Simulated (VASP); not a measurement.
# KBa3 (Fm-3m) in VASP: a series of runs

The runs below take KBa3 through single point, relaxation of volume and atoms at fixed shape, with r2SCAN.

All numbers are computed with VASP 6.6.1; they aren't measurements. Logs are shortened: lines on timing, memory, paths and dates and some standing lists are left out, and cuts for length are marked.

## Step 1: The cell of the first run

It takes space group Fm-3m (No. 225, cubic). Conventional cell: a = 10.373 Å, b = 10.373 Å, c = 10.373 Å, α = 90.00°, β = 90.00°, γ = 90.00°. Within 5.9 Å of K (site symmetry m-3m) lie 14 Ba at 4.49 to 5.19 Å. Within 5.9 Å of Ba (site symmetry -43m) lie 4 K at 4.49 Å and 10 Ba at 4.49 to 5.19 Å. Within 5.9 Å of Ba (site symmetry m-3m) lie 8 Ba at 4.49 Å and 6 K at 5.19 Å.

## Step 2: Single point, r2SCAN

Input file POSCAR:

```
KBa3
1.0
    0.0000000000      5.1864016142      5.1864016142
    5.1864016142      0.0000000000      5.1864016142
    5.1864016142      5.1864016142      0.0000000000
K Ba
1 3
Direct
    0.0000000000      0.0000000000      0.0000000000
    0.2500000000      0.2500000000      0.2500000000
    0.7500000000      0.7500000000      0.7500000000
    0.5000000000      0.5000000000      0.5000000000
```

Input file INCAR.step1:

```
  ALGO = Normal
  EDIFF = 1E-4
  ENCUT = 520
  GGA = PE
  ISMEAR = 0
  LASPH = True
  LCHARG = False
  LREAL = False
  LWAVE = True
  NBANDS = 28
  NELM = 100
  PREC = Accurate
  SIGMA = 0.1
```

Input file INCAR.step2:

```
  ALGO = Normal
  EDIFF = 1E-6
  ENCUT = 520
  ISIF = 2
  ISMEAR = 0
  ISTART = 1
  LASPH = True
  LCHARG = False
  LMIXTAU = True
  LREAL = False
  LWAVE = False
  METAGGA = R2SCAN
  NBANDS = 28
  NELM = 100
  PREC = Accurate
  SIGMA = 0.1
```

Input file KPOINTS:

```
k-points
0
Gamma
  4 4 4
```

Potentials or basis: VASP PAW PBE potentials, release 64 (K_sv, Ba_sv).

Launch:

```bash
cat potpaw_PBE.64/K_sv/POTCAR potpaw_PBE.64/Ba_sv/POTCAR > POTCAR
cp INCAR.step1 INCAR
mpirun -np 1 vasp_std > vasp.out
cp INCAR.step2 INCAR
mpirun -np 1 vasp_std > vasp.out
```

OUTCAR:

```text
EDIFF = 1E-6
   ENCUT = 520
   ISIF = 2
   ISMEAR = 0
   ISTART = 1
   LASPH = True
   LREAL = False
   METAGGA = R2SCAN
   NELM = 100
   PREC = Accurate

 ion  position               nearest neighbor table
   1  0.000  0.000  0.000-
   2  0.250  0.250  0.250-   4 4.49   4 4.49   4 4.49   4 4.49
   3  0.750  0.750  0.750-   4 4.49   4 4.49   4 4.49   4 4.49
   4  0.500  0.500  0.500-   2 4.49   2 4.49   2 4.49   3 4.49   3 4.49   3 4.49   3 4.49   2 4.49

  LATTYP: Found a face centered cubic cell.
 ALAT       =    10.3728032284

  Lattice vectors:

 A1 = (   0.0000000000,   5.1864016142,   5.1864016142)
 A2 = (   5.1864016142,   0.0000000000,   5.1864016142)
 A3 = (   5.1864016142,   5.1864016142,   0.0000000000)

Analysis of symmetry for initial positions (statically):
=====================================================================
 Subroutine PRICEL returns:
 Original cell was already a primitive cell.

 Routine SETGRP: Setting up the symmetry group for a
 face centered cubic supercell.

 Subroutine GETGRP returns: Found 48 space group operations
 (whereof 48 operations were pure point group operations)
 out of a pool of 48 trial point group operations.

The static configuration has the point symmetry O_h .

Analysis of symmetry for dynamics (positions and initial velocities):
=====================================================================
 Subroutine PRICEL returns:
 Original cell was already a primitive cell.

 Routine SETGRP: Setting up the symmetry group for a
 face centered cubic supercell.

 Subroutine GETGRP returns: Found 48 space group operations
 (whereof 48 operations were pure point group operations)
 out of a pool of 48 trial point group operations.

The dynamic configuration has the point symmetry O_h .

 Subroutine INISYM returns: Found 48 space group operations
 (whereof 48 operations are pure point group operations),
 and found     1 'primitive' translations

----------------------------------------------------------------------------------------

                                     Primitive cell

  volume of cell :     279.0156

  direct lattice vectors                    reciprocal lattice vectors
     0.000000000  5.186401614  5.186401614    -0.096405955  0.096405955  0.096405955
     5.186401614  0.000000000  5.186401614     0.096405955 -0.096405955  0.096405955
     5.186401614  5.186401614  0.000000000     0.096405955  0.096405955 -0.096405955

  length of vectors
     7.334679503  7.334679503  7.334679503     0.166980012  0.166980012  0.166980012

  position of ions in fractional coordinates (direct lattice)
     0.000000000  0.000000000  0.000000000
     0.250000000  0.250000000  0.250000000
     0.750000000  0.750000000  0.750000000
     0.500000000  0.500000000  0.500000000

  ion indices of the primitive-cell ions
   primitive index   ion index
                 1           1
                 2           2
                 3           3
                 4           4

----------------------------------------------------------------------------------------

 KPOINTS: k-points

Automatic generation of k-mesh.
 Grid dimensions read from file:
 generate k-points for:    4    4    4

 Generating k-lattice:

  Cartesian coordinates                     Fractional coordinates (reciprocal lattice)
    -0.024101489  0.024101489  0.024101489     0.250000000  0.000000000  0.000000000
     0.024101489 -0.024101489  0.024101489     0.000000000  0.250000000  0.000000000
     0.024101489  0.024101489 -0.024101489     0.000000000  0.000000000  0.250000000

  Length of vectors
     0.041745003  0.041745003  0.041745003

  Shift w.r.t. Gamma in fractional coordinates (k-lattice)
     0.000000000  0.000000000  0.000000000

 Subroutine IBZKPT returns following result:
 ===========================================

 Found      8 irreducible k-points:

 Following reciprocal coordinates:
            Coordinates               Weight
  0.000000  0.000000  0.000000      1.000000
  0.250000  0.000000  0.000000      8.000000
  0.500000  0.000000  0.000000      4.000000
  0.250000  0.250000  0.000000      6.000000
  0.500000  0.250000  0.000000     24.000000
 -0.250000  0.250000  0.000000     12.000000
  0.500000  0.500000  0.000000      3.000000
 -0.250000  0.500000  0.250000      6.000000
   k-points           NKPTS =      8   k-points in BZ     NKDIM =      8   number of bands    NBANDS=     28
   number of dos      NEDOS =    301   number of ions     NIONS =      4
   total plane-waves  NPLWV = 175616
   dimension x,y,z NGX =    56 NGY =   56 NGZ =   56
   dimension x,y,z NGXF=   112 NGYF=  112 NGZF=  112
   ions per type =               1   3
   NGX,Y,Z   is equivalent  to a cutoff of  12.69, 12.69, 12.69 a.u.
   NGXF,Y,Z  is equivalent  to a cutoff of  25.39, 25.39, 25.39 a.u.
 SYSTEM =  unknown system
   PREC   = accura    normal or accurate (medium, high low for compatibility)
   ISTART =      1    job   : 0-new  1-cont  2-samecut
   ICHARG =      0    charge: 1-file 2-atom 10-const
   ISPIN  =      1    spin polarized calculation?
   LNONCOLLINEAR =      F non collinear calculations
   LSORBIT =      F    spin-orbit coupling
   LASPH  =      T    aspherical Exc in radial PAW
   ENCUT  =  520.0 eV  38.22 Ry    6.18 a.u.  13.64 13.64 13.64*2*pi/ulx,y,z
   NELM   =    100;   NELMIN=  2; NELMDL=  0     # of ELM steps
   EDIFF  = 0.1E-05   stopping-criterion for ELM
   LREAL  =      F    real-space projection
   EDIFFG = 0.1E-04   stopping-criterion for IOM
   NSW    =      0    number of steps for IOM
   IBRION =     -1    ionic relax: 0-MD 1-quasi-New 2-CG
   NFREE  =      0    steps in history (QN), initial steepest desc. (CG)
   ISIF   =      2    stress and relaxation
   ISYM   =      2    0-nonsym 1-usesym 2-fastsym
   POTIM  = 0.5000    time-step for ionic-motion
   TEBEG  =    0.0;   TEEND  =   0.0 temperature during run
   PSTRESS=    0.0 pullay stress
   NELECT =      39.0000    total number of electrons
   NUPDOWN=      -1.0000    fix difference up-down
   EMIN   =  10.00;   EMAX   =-10.00  energy-range for DOS
   EFERMI =   0.00;   METHOD = LEGACY
   ISMEAR =     0;   SIGMA  =   0.10  broadening in eV -4-tet -1-fermi 0-gaus
   EFERMI_NEDOS =   21; number of points for ismear=-14 and -15
   IALGO  =     38    algorithm
   IMIX   =      4    mixing-type and parameters
     AMIX     =   0.40;   BMIX     =  1.00
     AMIX_MAG =   1.60;   BMIX_MAG =  1.00
  volume/ion in A,a.u.               =      69.75       470.72
  Fermi-wavevector in a.u.,A,eV,Ry     =   0.849611  1.605532  9.821218  0.721839
  Thomas-Fermi vector in A             =   1.965459
   LORBIT       =      0    0 simple, 1 ext, 2 COOP (PROOUT), +10 PAW based schemes
   METAGGA = R2SCAN    functional components
   LHFCALC =     F    Hartree Fock is set to
   AEXX    =    0.0000 exact exchange contribution
   IVDW    =     0    specifies the selected vdW correction
   LEPSILON=     F    determine dielectric tensor
   LRPA    =     F    only Hartree local field effects (RPA)
 non-spin polarized calculation
 Gauss-broadening in eV      SIGMA  =   0.10
  energy-cutoff  :      520.00
  volume of cell :      279.02
 maximum number of plane-waves:      7583
 NGX is ok and might be reduce to    56
   NGX = 27   NGY = 27   NGZ = 27

 number of electron      39.0000000 magnetization

 Free energy of the ion-electron system (eV)
  ---------------------------------------------------
  ext. energy  EPLUGINS =         0.00000000
  ---------------------------------------------------
  free energy    TOTEN  =       -84.84434982 eV

  energy without entropy =      -84.80723924  energy(sigma->0) =      -84.82579453

 E-fermi :   1.0201     XC(G=0):  -7.1723

 val. band max:        1.0115662700   @ k =   0.2500   0.0000   0.0000
 cond. band min:       1.0337517280   @ k =   0.2500   0.2500   0.0000
 fundamental gap:      0.0221854580
 Fermi energy:         1.0201491945

 k-point     1 :       0.0000    0.0000    0.0000
  band No.  band energies     occupation
      1     -31.7143      2.00000
      2     -29.3100      2.00000
      3     -29.3002      2.00000
      4     -29.2225      2.00000
      5     -14.4434      2.00000
      6     -14.4434      2.00000
[... 20 lines left out ...]
     27       3.6312      0.00000
     28       3.6312      0.00000

 k-point     2 :       0.2500    0.0000    0.0000
  band No.  band energies     occupation
      1     -31.7142      2.00000
      2     -29.3077      2.00000
      3     -29.3011      2.00000
      4     -29.2239      2.00000
      5     -14.4445      2.00000
      6     -14.4445      2.00000
[... 20 lines left out ...]
     27       3.1882      0.00000
     28       3.2299      0.00000

 k-point     3 :       0.5000    0.0000    0.0000
  band No.  band energies     occupation
      1     -31.7142      2.00000
      2     -29.3042      2.00000
      3     -29.3031      2.00000
      4     -29.2254      2.00000
      5     -14.4457      2.00000
      6     -14.4456      2.00000
[... 20 lines left out ...]
     27       2.6446      0.00000
     28       2.6446      0.00000

 k-point     4 :       0.2500    0.2500    0.0000
  band No.  band energies     occupation
      1     -31.7142      2.00000
      2     -29.3071      2.00000
      3     -29.3012      2.00000
      4     -29.2244      2.00000
      5     -14.4468      2.00000
      6     -14.4468      2.00000
[... 20 lines left out ...]
     27       3.2164      0.00000
     28       3.5367      0.00000

 k-point     5 :       0.5000    0.2500    0.0000
  band No.  band energies     occupation
      1     -31.7142      2.00000
      2     -29.3043      2.00000
      3     -29.3025      2.00000
      4     -29.2260      2.00000
      5     -14.4483      2.00000
      6     -14.4471      2.00000
[... 20 lines left out ...]
     27       2.6921      0.00000
     28       3.0720      0.00000

 k-point     6 :      -0.2500    0.2500    0.0000
  band No.  band energies     occupation
      1     -31.7142      2.00000
      2     -29.3052      2.00000
      3     -29.3021      2.00000
      4     -29.2254      2.00000
      5     -14.4461      2.00000
      6     -14.4458      2.00000
[... 20 lines left out ...]
     27       2.8245      0.00000
     28       3.1766      0.00000

 k-point     7 :       0.5000    0.5000    0.0000
  band No.  band energies     occupation
      1     -31.7142      2.00000
      2     -29.3041      2.00000
      3     -29.3021      2.00000
      4     -29.2265      2.00000
      5     -14.4510      2.00000
      6     -14.4510      2.00000
[... 20 lines left out ...]
     27       2.8932      0.00000
     28       2.8932      0.00000

 k-point     8 :      -0.2500    0.5000    0.2500
  band No.  band energies     occupation
      1     -31.7142      2.00000
      2     -29.3031      2.00000
      3     -29.3031      2.00000
      4     -29.2265      2.00000
      5     -14.4488      2.00000
      6     -14.4453      2.00000
[... 20 lines left out ...]
     27       2.5299      0.00000
     28       3.2348      0.00000

------------------------ aborting loop because EDIFF is reached ----------------------------------------

  FORCE on cell =-STRESS in cart. coord.  units (eV):
  Direction    XX          YY          ZZ          XY          YZ          ZX
  --------------------------------------------------------------------------------------
  -------------------------------------------------------------------------------------
  Total        0.0168861      0.0168861      0.0168861     -0.0000000      0.0000000     -0.0000000
  in kB        0.0969640      0.0969640      0.0969640     -0.0000000      0.0000000     -0.0000000
  external PRESSURE =       0.0969640 kB  Pullay stress =       0.0000000 kB

 VOLUME and BASIS-vectors are now :
 -----------------------------------------------------------------------------
  energy-cutoff  :      520.00
  volume of cell :      279.02
      direct lattice vectors                 reciprocal lattice vectors
     0.000000000  5.186401614  5.186401614    -0.096405955  0.096405955  0.096405955
     5.186401614  0.000000000  5.186401614     0.096405955 -0.096405955  0.096405955
     5.186401614  5.186401614  0.000000000     0.096405955  0.096405955 -0.096405955

 POSITION                                       TOTAL-FORCE (eV/Angst)
 -----------------------------------------------------------------------------------
      0.00000      0.00000      0.00000        -0.000000     -0.000000     -0.000000
      2.59320      2.59320      2.59320         0.000000      0.000000     -0.000000
      7.77960      7.77960      7.77960        -0.000000      0.000000      0.000000
      5.18640      5.18640      5.18640        -0.000000     -0.000000     -0.000000
 -----------------------------------------------------------------------------------
    total drift:                               -0.000000      0.000000      0.000000

  FREE ENERGIE OF THE ION-ELECTRON SYSTEM (eV)
  ---------------------------------------------------
  free  energy   TOTEN  =       -84.8443498205 eV

  energy  without entropy=      -84.8072392359  energy(sigma->0) =      -84.82579453
```

Run time: 6.5 min. Hardware: 1 thread of Intel Xeon 8259CL, shared host; peak memory 0.45 GiB.

What came out:

* Free energy: -84.8443 eV
* Pressure: 0.0 GPa
* Band gap on the k mesh: zero (an odd number of electrons rules out a gap without spin polarisation)

Levels at points of the mesh, in eV from the Fermi level:
```
           k point  band 17  band 18  band 19  band 20  band 21  band 22
(0.00, 0.00, 0.00)    -2.73    -0.14    -0.14     0.38     0.38     0.38
(0.50, 0.00, 0.00)    -1.50    -1.20     0.16     0.16     0.55     0.66
(0.50, 0.50, 0.00)    -1.12    -0.87    -0.61    -0.55     0.83     0.85
```

Caveat: the PAW data sets were made with another functional, which shifts forces and pressure a little; spin-orbit coupling is left out, which moves the levels of the heavy elements.

## Step 3: Relaxation of volume and atoms at fixed shape, r2SCAN

This run uses another cell than the first one, of 67.51 Å³/atom.

Input file POSCAR:

```
KBa3
1.0
    0.0000000000      5.1301660000      5.1301660000
    5.1301660000      0.0000000000      5.1301660000
    5.1301660000      5.1301660000      0.0000000000
K Ba
1 3
Direct
    0.0000000000      0.0000000000      0.0000000000
    0.2500000000      0.2500000000      0.2500000000
    0.7500000000      0.7500000000      0.7500000000
    0.5000000000      0.5000000000      0.5000000000
```

Input file INCAR.step1:

```
ALGO = Normal
EDIFF = 1E-4
ENCUT = 600
GGA = PE
ISMEAR = 0
LASPH = True
LCHARG = False
LREAL = False
LWAVE = True
NELM = 100
PREC = Accurate
SIGMA = 0.1
```

Input file INCAR.step2:

```
ALGO = Normal
EDIFF = 1E-6
EDIFFG = -0.03
ENCUT = 600
IBRION = 2
ISIF = 8
ISMEAR = 0
ISTART = 1
LASPH = True
LCHARG = False
LMIXTAU = True
LREAL = False
LWAVE = False
METAGGA = R2SCAN
NELM = 100
NSW = 80
PREC = Accurate
SIGMA = 0.1
```

KPOINTS is that of step 2.

Potentials or basis: VASP PAW PBE potentials, release 64 (K_sv, Ba_sv).

Launch:

```bash
cat potpaw_PBE.64/K_sv/POTCAR potpaw_PBE.64/Ba_sv/POTCAR > POTCAR
cp INCAR.step1 INCAR
mpirun -np 1 vasp_std > vasp.out
cp INCAR.step2 INCAR
mpirun -np 1 vasp_std > vasp.out
```

OUTCAR:

```text
EDIFF = 1E-6
   EDIFFG = -0.03
   ENCUT = 600
   IBRION = 2
   ISIF = 8
   ISMEAR = 0
   ISTART = 1
   LASPH = True
   LREAL = False
   METAGGA = R2SCAN
   NELM = 100
   NSW = 80
   PREC = Accurate

 ion  position               nearest neighbor table
   1  0.000  0.000  0.000-
   2  0.250  0.250  0.250-   4 4.44   4 4.44   4 4.44   4 4.44
   3  0.750  0.750  0.750-   4 4.44   4 4.44   4 4.44   4 4.44
   4  0.500  0.500  0.500-   2 4.44   2 4.44   2 4.44   2 4.44   3 4.44   3 4.44   3 4.44   3 4.44

  LATTYP: Found a face centered cubic cell.
 ALAT       =    10.2603320000

  Lattice vectors:

 A1 = (   0.0000000000,   5.1301660000,   5.1301660000)
 A2 = (   5.1301660000,   0.0000000000,   5.1301660000)
 A3 = (   5.1301660000,   5.1301660000,   0.0000000000)
[... 170 lines left out ...]
  --------------------------------------------------------------------------------------
  -------------------------------------------------------------------------------------
  Total        0.4123920      0.4123920      0.4123920      0.0000000      0.0000000     -0.0000000
  in kB        2.4467895      2.4467895      2.4467895      0.0000000      0.0000000     -0.0000000
  external PRESSURE =       2.4467895 kB  Pullay stress =       0.0000000 kB
[... 63 lines left out ...]
--------------------------------------- Ionic step        3  -------------------------------------------

 number of electron      38.9999999 magnetization

 Free energy of the ion-electron system (eV)
  ---------------------------------------------------
  ext. energy  EPLUGINS =         0.00000000
  ---------------------------------------------------
  free energy    TOTEN  =       -84.84440275 eV

  energy without entropy =      -84.80739127  energy(sigma->0) =      -84.82589701

 E-fermi :   1.0041     XC(G=0):  -7.1536

 val. band max:        0.9986214541   @ k =   0.2500   0.0000   0.0000
 cond. band min:       1.0142044934   @ k =   0.2500   0.2500   0.0000
 fundamental gap:      0.0155830393
 Fermi energy:         1.0041379770

 k-point     1 :       0.0000    0.0000    0.0000
  band No.  band energies     occupation
      1     -31.7353      2.00000
      2     -29.3392      2.00000
      3     -29.3298      2.00000
      4     -29.2512      2.00000
      5     -14.4645      2.00000
      6     -14.4645      2.00000
[... 228 lines left out ...]
  FREE ENERGIE OF THE ION-ELECTRON SYSTEM (eV)
  ---------------------------------------------------
  free  energy   TOTEN  =       -84.8444027525 eV

  energy  without entropy=      -84.8073912654  energy(sigma->0) =      -84.82589701

 reached required accuracy - stopping structural energy minimisation
```

Wall time 20 min (1 thread of Intel Xeon 8259CL, shared host); peak memory 0.58 GiB.

What came out:

```
Free energy                           : -84.8444 eV
Relaxed volume                        : 70.18 Å³/atom
Relaxed cell                          : a = 7.350 Å, b = 7.350 Å, c = 7.350 Å, α = 60.00°, β = 60.00°, γ = 60.00°
Space group after relaxing (to 0.1 Å) : Fm-3m (No. 225)
Energy gained by relaxing             : 1.8 meV/atom
Ionic steps                           : 3
Pressure after relaxing               : 0.0 GPa
Band gap on the k mesh                : zero (an odd number of electrons rules out a gap without spin polarisation)
```

The path:
```tsv
step	energy change (eV)	largest force (eV/Å)	pressure (GPa)	volume (Å³)
1	0.0000	0.0000	0.24	270.04
2	-0.0048	0.0000	0.14	274.09
3	-0.0071	0.0000	-0.04	280.72
```

Final structure:
```
K Ba
1.0
     0.00000    5.19691    5.19691
     5.19691    0.00000    5.19691
     5.19691    5.19691    0.00000
K Ba
1 3
Direct
  0.00000 0.00000 0.00000
  0.25000 0.25000 0.25000
  0.75000 0.75000 0.75000
  0.50000 0.50000 0.50000
```

Caveat: the PAW data sets were made with another functional, which shifts forces and pressure a little; spin-orbit coupling is left out, which moves the levels of the heavy elements.

The gap in the log of VASP goes by the Fermi energy; the results here count the filled bands.